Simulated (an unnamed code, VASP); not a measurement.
# YSi: VASP beside the unnamed code, part 2 of 3

One calculation is typed for both programs; each brings its own data sets and cutoff. How far apart do they land?  The cell comes out of the VASP series on this material, whose earlier steps may have relaxed, scaled or displaced it; both programs get it as it stands.

VASP 6.6.1 and the unnamed code.

So far. Step 2 (unnamed code: single point, r2SCAN with rVV10): The run ends at a pressure of -0.06 GPa, with forces up to 0.031 eV/Å.

## Step 3: VASP: single point, r2SCAN with rVV10

Level of this step: r2SCAN with rVV10; plane waves and PAW (Y_sv, Si) (VASP).

The same cell, functional, mesh and smearing now go to VASP, with its own data sets and cutoff.

Lines of VASP's logs that name or quote its potential files are left out.

INCAR

```
SYSTEM = YSi
PREC = Accurate
ENCUT = 400
EDIFF = 1E-06
NELM = 100
ISMEAR = -5
SIGMA = 0.05
LREAL = .FALSE.
ALGO = Normal
METAGGA = R2SCAN
LUSE_VDW = .TRUE.
IVDW_NL = 2
BPARAM = 11.95
CPARAM = 0.0093
LASPH = .TRUE.
NBANDS = 29
LORBIT = 11
LWAVE = .FALSE.
LCHARG = .FALSE.
KPAR = 4
NEDOS = 2001
```

POSCAR

```
YSi
1.0
    2.1300801255     -5.2616154200      0.0000000000
    2.1300801255      5.2616154200      0.0000000000
    0.0000000000      0.0000000000      3.8524515209
Y Si
2 2
Direct
    0.1402724738      0.8597275262      0.2500000000
    0.8597275262      0.1402724738      0.7500000000
    0.4244722322      0.5755277678      0.2500000000
    0.5755277678      0.4244722322      0.7500000000
```

KPOINTS

```
Automatic mesh
0
Gamma
8 8 9
0 0 0
```

The projector-augmented-wave data sets are Y_sv and Si (PBE family, release 64).

Started as:

```sh
mpirun -np 4 vasp_std
```

Numbers of over 12 decimals in the logs are rounded to 6 here.

The program printed:

```text
[banner, memory and clock lines left out]
running    4 mpi-ranks, on    1 nodes
 distrk:  each k-point on    1 cores,    4 groups
 distr:  one band on    1 cores,    1 groups

 POSCAR found type information on POSCAR Y Si
 POSCAR found :  2 types and       4 ions
|                                                                             |
|               ----> ADVICE to this user running VASP <----                  |
|                                                                             |
|     You have switched on vdW-DFT.                                           |
|     This routine was written and supplied by Jiri Klimes. We recommend      |
|     that you carefully read and cite the following publications:            |
|       J. Klimes, D.R. Bowler, A. Michelides                                 |
|          J. Phys.: Cond Matt. 22 022201 (2010)                              |
|       J. Klimes, D.R. Bowler, A. Michelides                                 |
|          Phys. Rev. B. 83, 195131 (2011)                                    |
|     and references therein.                                                 |
|                                                                             |

|                                                                             |
|               ----> ADVICE to this user running VASP <----                  |
|                                                                             |
|     You enforced a specific xc type in the INCAR file but a different       |
|     [... a line on the potential file left out ...]
|     I HOPE YOU KNOW WHAT YOU ARE DOING!                                     |
|                                                                             |

 LDA part: xc-table for (None), standard interpolation
 POSCAR, INCAR and KPOINTS ok, starting setup
 FFT: planning ... GRIDC
 FFT: planning ... GRID_SOFT
 FFT: planning ... GRID
 WAVECAR not read
 entering main loop
       N       E                     dE             d eps       ncg     rms          rms(c)
Total rVV10 correction in eV:      0.5324331    32.7904247
Total rVV10 correction in eV:      0.5324331    32.7904247
Total rVV10 correction in eV:      0.5324331    32.7904247
Total rVV10 correction in eV:      0.5324331    32.7904247
DAV:   1     0.706513948980E+02    0.70651E+02   -0.11986E+04  6106   0.822E+02
DAV:   2    -0.581246454361E+02   -0.12878E+03   -0.12264E+03  7262   0.216E+02
DAV:   3    -0.691270824471E+02   -0.11002E+02   -0.10723E+02 11370   0.385E+01
DAV:   4    -0.694790321144E+02   -0.35195E+00   -0.35061E+00  7823   0.723E+00
DAV:   5    -0.694850775914E+02   -0.60455E-02   -0.60328E-02  8025   0.889E-01    0.419E+01
Total rVV10 correction in eV:      0.5210761    32.7904246
Total rVV10 correction in eV:      0.5210761    32.7904246
Total rVV10 correction in eV:      0.5210761    32.7904246
Total rVV10 correction in eV:      0.5210761    32.7904246
DAV:   6    -0.613649659218E+02    0.81201E+01   -0.41128E+00  9327   0.923E+00    0.271E+01
Total rVV10 correction in eV:      0.5168340    32.7904246
Total rVV10 correction in eV:      0.5168340    32.7904246
Total rVV10 correction in eV:      0.5168340    32.7904246
Total rVV10 correction in eV:      0.5168340    32.7904246
DAV:   7    -0.613477946585E+02    0.17171E-01   -0.17254E+00  7367   0.666E+00    0.634E+00
Total rVV10 correction in eV:      0.5167205    32.7904246
Total rVV10 correction in eV:      0.5167205    32.7904246
Total rVV10 correction in eV:      0.5167205    32.7904246
Total rVV10 correction in eV:      0.5167205    32.7904246
DAV:   8    -0.612665486293E+02    0.81246E-01   -0.24333E-01  6829   0.232E+00    0.213E+00
Total rVV10 correction in eV:      0.5174422    32.7904246
Total rVV10 correction in eV:      0.5174422    32.7904246
Total rVV10 correction in eV:      0.5174422    32.7904246
Total rVV10 correction in eV:      0.5174422    32.7904246
DAV:   9    -0.612489698057E+02    0.17579E-01   -0.67898E-02  7498   0.123E+00    0.826E-01
Total rVV10 correction in eV:      0.5175179    32.7904246
Total rVV10 correction in eV:      0.5175179    32.7904246
Total rVV10 correction in eV:      0.5175179    32.7904246
Total rVV10 correction in eV:      0.5175179    32.7904246
DAV:  10    -0.612488429220E+02    0.12688E-03   -0.60957E-03  7335   0.343E-01    0.231E-01
Total rVV10 correction in eV:      0.5175021    32.7904246
Total rVV10 correction in eV:      0.5175021    32.7904246
Total rVV10 correction in eV:      0.5175021    32.7904246
Total rVV10 correction in eV:      0.5175021    32.7904246
DAV:  11    -0.612489060193E+02   -0.63097E-04   -0.24671E-04  7700   0.911E-02    0.153E-01
Total rVV10 correction in eV:      0.5174938    32.7904246
Total rVV10 correction in eV:      0.5174938    32.7904246
Total rVV10 correction in eV:      0.5174938    32.7904246
Total rVV10 correction in eV:      0.5174938    32.7904246
DAV:  12    -0.612489093388E+02   -0.33194E-05   -0.77477E-06  7764   0.140E-02    0.392E-02
Total rVV10 correction in eV:      0.5175074    32.7904246
Total rVV10 correction in eV:      0.5175074    32.7904246
Total rVV10 correction in eV:      0.5175074    32.7904246
Total rVV10 correction in eV:      0.5175074    32.7904246
DAV:  13    -0.612489119352E+02   -0.25964E-05   -0.46317E-06  7080   0.133E-02    0.100E-02
Total rVV10 correction in eV:      0.5175139    32.7904246
Total rVV10 correction in eV:      0.5175139    32.7904246
Total rVV10 correction in eV:      0.5175139    32.7904246
Total rVV10 correction in eV:      0.5175139    32.7904246
DAV:  14    -0.612489116301E+02    0.30509E-06   -0.19151E-07  4315   0.252E-03
Total rVV10 correction in eV:      0.5175194    32.7904246
Total rVV10 correction in eV:      0.5175194    32.7904246
Total rVV10 correction in eV:      0.5175194    32.7904246
Total rVV10 correction in eV:      0.5175194    32.7904246
Total rVV10 correction in eV:      0.5175189    32.7904246
Total rVV10 correction in eV:      0.5175189    32.7904246
Total rVV10 correction in eV:      0.5175189    32.7904246
Total rVV10 correction in eV:      0.5175189    32.7904246
   1 F= -.61248912E+02 E0= -.61248912E+02  d E =0.000000E+00
|                                                                             |
|           W    W    AA    RRRRR   N    N  II  N    N   GGGG   !!!           |
|           W    W   A  A   R    R  NN   N  II  NN   N  G    G  !!!           |
|           W    W  A    A  R    R  N N  N  II  N N  N  G       !!!           |
|           W WW W  AAAAAA  RRRRR   N  N N  II  N  N N  G  GGG   !            |
|           WW  WW  A    A  R   R   N   NN  II  N   NN  G    G                |
|           W    W  A    A  R    R  N    N  II  N    N   GGGG   !!!           |
|                                                                             |
|     Tetrahedron method does not include variations of the Fermi             |
|     occupations, so forces and stress will be inaccurate. We suggest        |
|     using a different smearing scheme ISMEAR = 1 or 2 for metals in         |
|     relaxations.                                                            |
|                                                                             |
```

OUTCAR, selected parts (step 3):

```text
ion  position               nearest neighbor table
   1  0.140  0.860  0.250-   4 2.95   4 2.95   4 2.95   4 2.95   3 2.99   3 3.11   3 3.11   2 3.53
                             2 3.53   2 3.69   2 3.69   2 3.69   2 3.69
   2  0.860  0.140  0.750-   3 2.95   3 2.95   3 2.95   3 2.95   4 2.99   4 3.11   4 3.11   1 3.53
                             1 3.53   1 3.69   1 3.69   1 3.69   1 3.69
   3  0.424  0.576  0.250-   4 2.50   4 2.50   2 2.95   2 2.95   2 2.95   2 2.95   1 2.99   1 3.11
                             1 3.11
   4  0.576  0.424  0.750-   3 2.50   3 2.50   1 2.95   1 2.95   1 2.95   1 2.95   2 2.99   2 3.11
                             2 3.11

  LATTYP: Found a base centered orthorhombic cell.
 ALAT       =     4.2601602510
 B/A-ratio  =     2.4701490601
 C/A-ratio  =     0.9042973254

 Subroutine GETGRP returns: Found  8 space group operations
 (whereof  4 operations were pure point group operations)

The static configuration has the point symmetry C_2h.
 The point group associated with its full space group is D_2h.

 Found    105 irreducible k-points:

   k-points           NKPTS =    105   k-points in BZ     NKDIM =    105   number of bands    NBANDS=     29

   dimension x,y,z NGX =    40 NGY =   40 NGZ =   28
   dimension x,y,z NGXF=    80 NGYF=   80 NGZF=   56

   ENCUT  =  400.0 eV  29.40 Ry    5.42 a.u.   9.26  9.26  6.28*2*pi/ulx,y,z

   NELECT =      30.0000    total number of electrons

 k-points in reciprocal lattice and weights: Automatic mesh
   0.00000000  0.00000000  0.00000000       0.002
   0.12500000 -0.00000000  0.00000000       0.007
   0.25000000 -0.00000000  0.00000000       0.007
   0.37500000  0.00000000  0.00000000       0.007
   0.50000000 -0.00000000  0.00000000       0.003
   0.12500000  0.12500000  0.00000000       0.003
   0.25000000  0.12500000  0.00000000       0.007
   0.37500000  0.12500000  0.00000000       0.007
   0.50000000  0.12500000  0.00000000       0.007
[...]
-0.37500000  0.37500000  0.44444444       0.007
   0.50000000  0.50000000  0.44444444       0.003

 average (electrostatic) potential at core
       1 -38.8210       2 -38.8210       3 -86.3690       4 -86.3690

 E-fermi :   5.6572

 k-point     1 :       0.0000    0.0000    0.0000
  band No.  band energies     occupation
    ...
     10      -0.7124      2.00000
     11       2.6285      2.00000
     12       3.0713      2.00000
     13       3.7159      2.00000
     14       4.2943      2.00000
     15       5.9207      0.00000
     16       6.4244      0.00000
     17       7.5698      0.00000
     18       8.3733      0.00000
     19       8.4807      0.00000
    ...

 k-point     2 :       0.1250   -0.0000    0.0000
  band No.  band energies     occupation
    ...
     10      -0.6236      2.00000
     11       2.0067      2.00000
     12       3.5202      2.00000
     13       3.6218      2.00000
     14       4.2805      2.00000
     15       6.0368      0.00000
     16       6.2708      0.00000
     17       7.1732      0.00000
     18       7.6012      0.00000
     19       8.7375      0.00000
    ...

 k-point     3 :       0.2500   -0.0000    0.0000
  band No.  band energies     occupation
    ...
     10      -0.4075      2.00000
     11       1.4094      2.00000
     12       3.3799      2.00000
     13       3.5727      2.00000
     14       3.9906      2.00000
     15       6.0370      0.00000
     16       6.6652      0.00000
     17       6.9719      0.00000
     18       7.2925      0.00000
     19       7.8572      0.00000
    ...

  Total        0.1369721      0.1801051     -0.4160616      0.0000000      0.0000000      0.0000000
  in kB        2.5413266      3.3415986     -7.7194431      0.0000000      0.0000000      0.0000000
  external PRESSURE =      -0.6121726 kB  Pullay stress =       0.0000000 kB

  energy-cutoff  :      400.00
  volume of cell :       86.35
      direct lattice vectors                 reciprocal lattice vectors
     2.130080126 -5.261615420  0.000000000     0.234732954 -0.095027850  0.000000000
     2.130080126  5.261615420  0.000000000     0.234732954  0.095027850  0.000000000
     0.000000000  0.000000000  3.852451521     0.000000000  0.000000000  0.259574973

 POSITION                                       TOTAL-FORCE (eV/Angst)
 -----------------------------------------------------------------------------------
      2.13008      3.78550      0.96311         0.000000     -0.037144      0.000000
      2.13008     -3.78550      2.88934         0.000000      0.037144      0.000000
      2.13008      0.79480      0.96311         0.000000      0.025272      0.000000
      2.13008     -0.79480      2.88934         0.000000     -0.025272      0.000000
 -----------------------------------------------------------------------------------
    total drift:                                0.000000     -0.000000     -0.000000

  FREE ENERGIE OF THE ION-ELECTRON SYSTEM (eV)
  ---------------------------------------------------
  free  energy   TOTEN  =       -61.2489116301 eV

  energy  without entropy=      -61.2489116301  energy(sigma->0) =      -61.24891163

 total charge
# of ion       s       p       d       f       tot
--------------------------------------------------
    1        2.172   6.380   1.021   0.028   9.603
    2        2.172   6.380   1.021   0.028   9.603
    3        0.755   0.932   0.000   0.000   1.687
    4        0.755   0.932   0.000   0.000   1.687
--------------------------------------------------
tot          5.855  14.625   2.043   0.057  22.580

[... 3 further parts left out ...]
```

With tetrahedra the forces and stress of a metal are not exact derivatives of the energy.

## Step 4: Side by side

Known differences besides the PAW data sets themselves: VASP keeps PBE cores, the unnamed code makes them for the functional; the cutoff is 500 eV in the unnamed code and 400 eV in VASP. Total energies have different zeros and are not compared.

Both answers:

```csv
quantity,unnamed code,VASP,difference
pressure (GPa),-0.06,-0.06,0.00
```

At this near-relaxed geometry the largest component of a force difference is 6 meV/Å. The unnamed code's pressure holds a Pulay correction of 0.03 GPa; VASP's holds none.

## Step 5: VASP: band structure, r2SCAN with rVV10, spin-orbit coupling

The same path points are solved in both programs, so levels can be compared one by one.

INCAR, as its differences from that of step 3:

```diff
@@ -5,3 +5,3 @@
 NELM = 100
-ISMEAR = -5
+ISMEAR = 0
 SIGMA = 0.05
@@ -15,3 +15,8 @@
 LASPH = .TRUE.
-NBANDS = 29
+LNONCOLLINEAR = .TRUE.
+MAGMOM = 0 0 0 0 0 0 0 0 0 0 0 0
+NBANDS = 42
+GGA_COMPAT = .FALSE.
+LSORBIT = .TRUE.
+LMAXMIX = 4
 LORBIT = 11
@@ -20,2 +25 @@
 KPAR = 4
-NEDOS = 2001
```

POSCAR is that of step 3.

KPOINTS

```
Automatic mesh
0
Gamma
5 5 5
0 0 0
```

KPOINTS_OPT

```
Line mode
16
Line-mode
Reciprocal
  0.00000000   0.00000000   0.00000000 GAMMA
  0.29097262   0.29097262   0.00000000 X

  0.29097262   0.29097262   0.00000000 X
  0.00000000   0.50000000   0.00000000 S

  0.00000000   0.50000000   0.00000000 S
  0.00000000   0.50000000   0.50000000 R

  0.00000000   0.50000000   0.50000000 R
  0.29097262   0.29097262   0.50000000 A

  0.29097262   0.29097262   0.50000000 A
  0.00000000   0.00000000   0.50000000 Z

  0.00000000   0.00000000   0.50000000 Z
  0.00000000   0.00000000   0.00000000 GAMMA

  0.00000000   0.00000000   0.00000000 GAMMA
 -0.50000000   0.50000000   0.00000000 Y

 -0.50000000   0.50000000   0.00000000 Y
 -0.29097262   0.70902738   0.00000000 X1

 -0.29097262   0.70902738   0.00000000 X1
 -0.29097262   0.70902738   0.50000000 A1

 -0.29097262   0.70902738   0.50000000 A1
 -0.50000000   0.50000000   0.50000000 T

 -0.50000000   0.50000000   0.50000000 T
 -0.50000000   0.50000000   0.00000000 Y

  0.00000000   0.00000000   0.50000000 Z
 -0.50000000   0.50000000   0.50000000 T
```

Started as:

```sh
mpirun -np 4 vasp_ncl
```

The program printed:

```text
[banner, memory and clock lines left out]
running    4 mpi-ranks, on    1 nodes
[...]
[... a notice as in an earlier step ...]

 [... a notice as in an earlier step ...]

 LDA part: xc-table for (None), standard interpolation
 POSCAR, INCAR and KPOINTS ok, starting setup
[...]
entering main loop
       N       E                     dE             d eps       ncg     rms          rms(c)
Total rVV10 correction in eV:      0.5324330    32.7904247
Total rVV10 correction in eV:      0.5324330    32.7904247
Total rVV10 correction in eV:      0.5324330    32.7904247
Total rVV10 correction in eV:      0.5324330    32.7904247
DAV:   1     0.924590577059E+02    0.92459E+02   -0.12434E+04  2268   0.114E+03
DAV:   2    -0.551869554974E+02   -0.14765E+03   -0.14116E+03  2624   0.293E+02
DAV:   3    -0.686024658600E+02   -0.13416E+02   -0.13181E+02  3764   0.554E+01
DAV:   4    -0.695536387421E+02   -0.95117E+00   -0.93924E+00  3288   0.149E+01
DAV:   5    -0.695926189067E+02   -0.38980E-01   -0.38955E-01  3268   0.272E+00    0.428E+01
[...]
Total rVV10 correction in eV:      0.5179812    32.7904246
   1 F= -.61327657E+02 E0= -.61326361E+02  d E =-.259208E-02  mag=    -0.0000    -0.0000     0.0000
 Start KPOINTS_OPT (optional k-point list driver)
k-point batch [1-27\192]
       N       E                     dE             ncg
DAV:   1    -0.453286806060E+04   -0.15931E+05     2276
DAV:   2    -0.869837223830E+04   -0.41655E+04     2620
DAV:   3    -0.907220400979E+04   -0.37383E+03     3716
DAV:   4    -0.909723620375E+04   -0.25032E+02     3262
[...]
DAV:   8    -0.909848785168E+04   -0.22426E-04     2732
DAV:   9    -0.909848785287E+04   -0.11904E-05     1988
DAV:  10    -0.909848785297E+04   -0.99320E-07     1736
[...]
k-point batch [190-192\192]
       N       E                     dE             ncg
DAV:   1     0.134845622437E+05   -0.28106E+04      252
DAV:   2     0.130202861625E+05   -0.46428E+03      282
DAV:   3     0.129787153119E+05   -0.41571E+02      406
DAV:   4     0.129758692895E+05   -0.28460E+01      360
DAV:   5     0.129757462192E+05   -0.12307E+00      344
DAV:   6     0.129757421894E+05   -0.40298E-02      368
DAV:   7     0.129757421351E+05   -0.54311E-04      344
DAV:   8     0.129757421332E+05   -0.18345E-05      296
DAV:   9     0.129757421332E+05   -0.20820E-07      192
```

Parts of OUTCAR (step 5):

```text
  Total        0.0758657     -0.0299857      0.0638962      0.0000000     -0.0000000      0.0000000
  in kB        1.4075833     -0.5563425      1.1855041      0.0000000     -0.0000000      0.0000000
  external PRESSURE =       0.6789149 kB  Pullay stress =       0.0000000 kB

 POSITION                                       TOTAL-FORCE (eV/Angst)
 -----------------------------------------------------------------------------------
      2.13008      3.78550      0.96311         0.000000     -0.009200      0.000000
      2.13008     -3.78550      2.88934         0.000000      0.009200     -0.000000
      2.13008      0.79480      0.96311         0.000000      0.048623      0.000000
      2.13008     -0.79480      2.88934         0.000000     -0.048623      0.000000
 -----------------------------------------------------------------------------------
    total drift:                                0.000000     -0.000000     -0.000000

  FREE ENERGIE OF THE ION-ELECTRON SYSTEM (eV)
  ---------------------------------------------------
  free  energy   TOTEN  =       -61.3276566637 eV

  energy  without entropy=      -61.3250645811  energy(sigma->0) =      -61.32636062

 magnetization (x)
# of ion       s       p       d       f       tot
--------------------------------------------------
    1        0.000   0.000   0.000   0.000   0.000
    2        0.000   0.000   0.000   0.000   0.000
    3        0.000   0.000   0.000   0.000   0.000
    4        0.000   0.000   0.000   0.000   0.000
--------------------------------------------------
tot          0.000   0.000   0.000   0.000   0.000

 magnetization (y)
# of ion       s       p       d       f       tot
--------------------------------------------------
    1        0.000   0.000   0.000   0.000   0.000
    2        0.000   0.000   0.000   0.000   0.000
    3        0.000   0.000   0.000   0.000   0.000
    4        0.000   0.000   0.000   0.000   0.000
--------------------------------------------------
tot          0.000   0.000   0.000   0.000   0.000

 magnetization (z)
# of ion       s       p       d       f       tot
--------------------------------------------------
    1        0.000   0.000   0.000   0.000   0.000
    2        0.000   0.000   0.000   0.000   0.000
    3        0.000   0.000   0.000   0.000   0.000
    4        0.000   0.000   0.000   0.000   0.000
--------------------------------------------------
tot          0.000   0.000   0.000   0.000   0.000

[... 1 part as in an earlier step ...]

[... 2 further parts left out ...]
[key lines of the parts left out:]
E-fermi :   5.5149
```

The k-mesh is coarse for a metal.

The run ends at a pressure of 0.07 GPa, with forces up to 0.049 eV/Å.

[end of part 2 of 3]

[Lines on the potential files, build, host, timing and source positions are cut from VASP's logs without a mark.]

[Logs are printed without paths, hosts, clocks, repeated set-up lines and the standing remarks that a program may print on its own settings, such as how far it seeks lower states.]

[Hosts, paths, dates, database ids (printed as entryN), source tags and the programs' standing remarks are cut or masked in the printed files.]
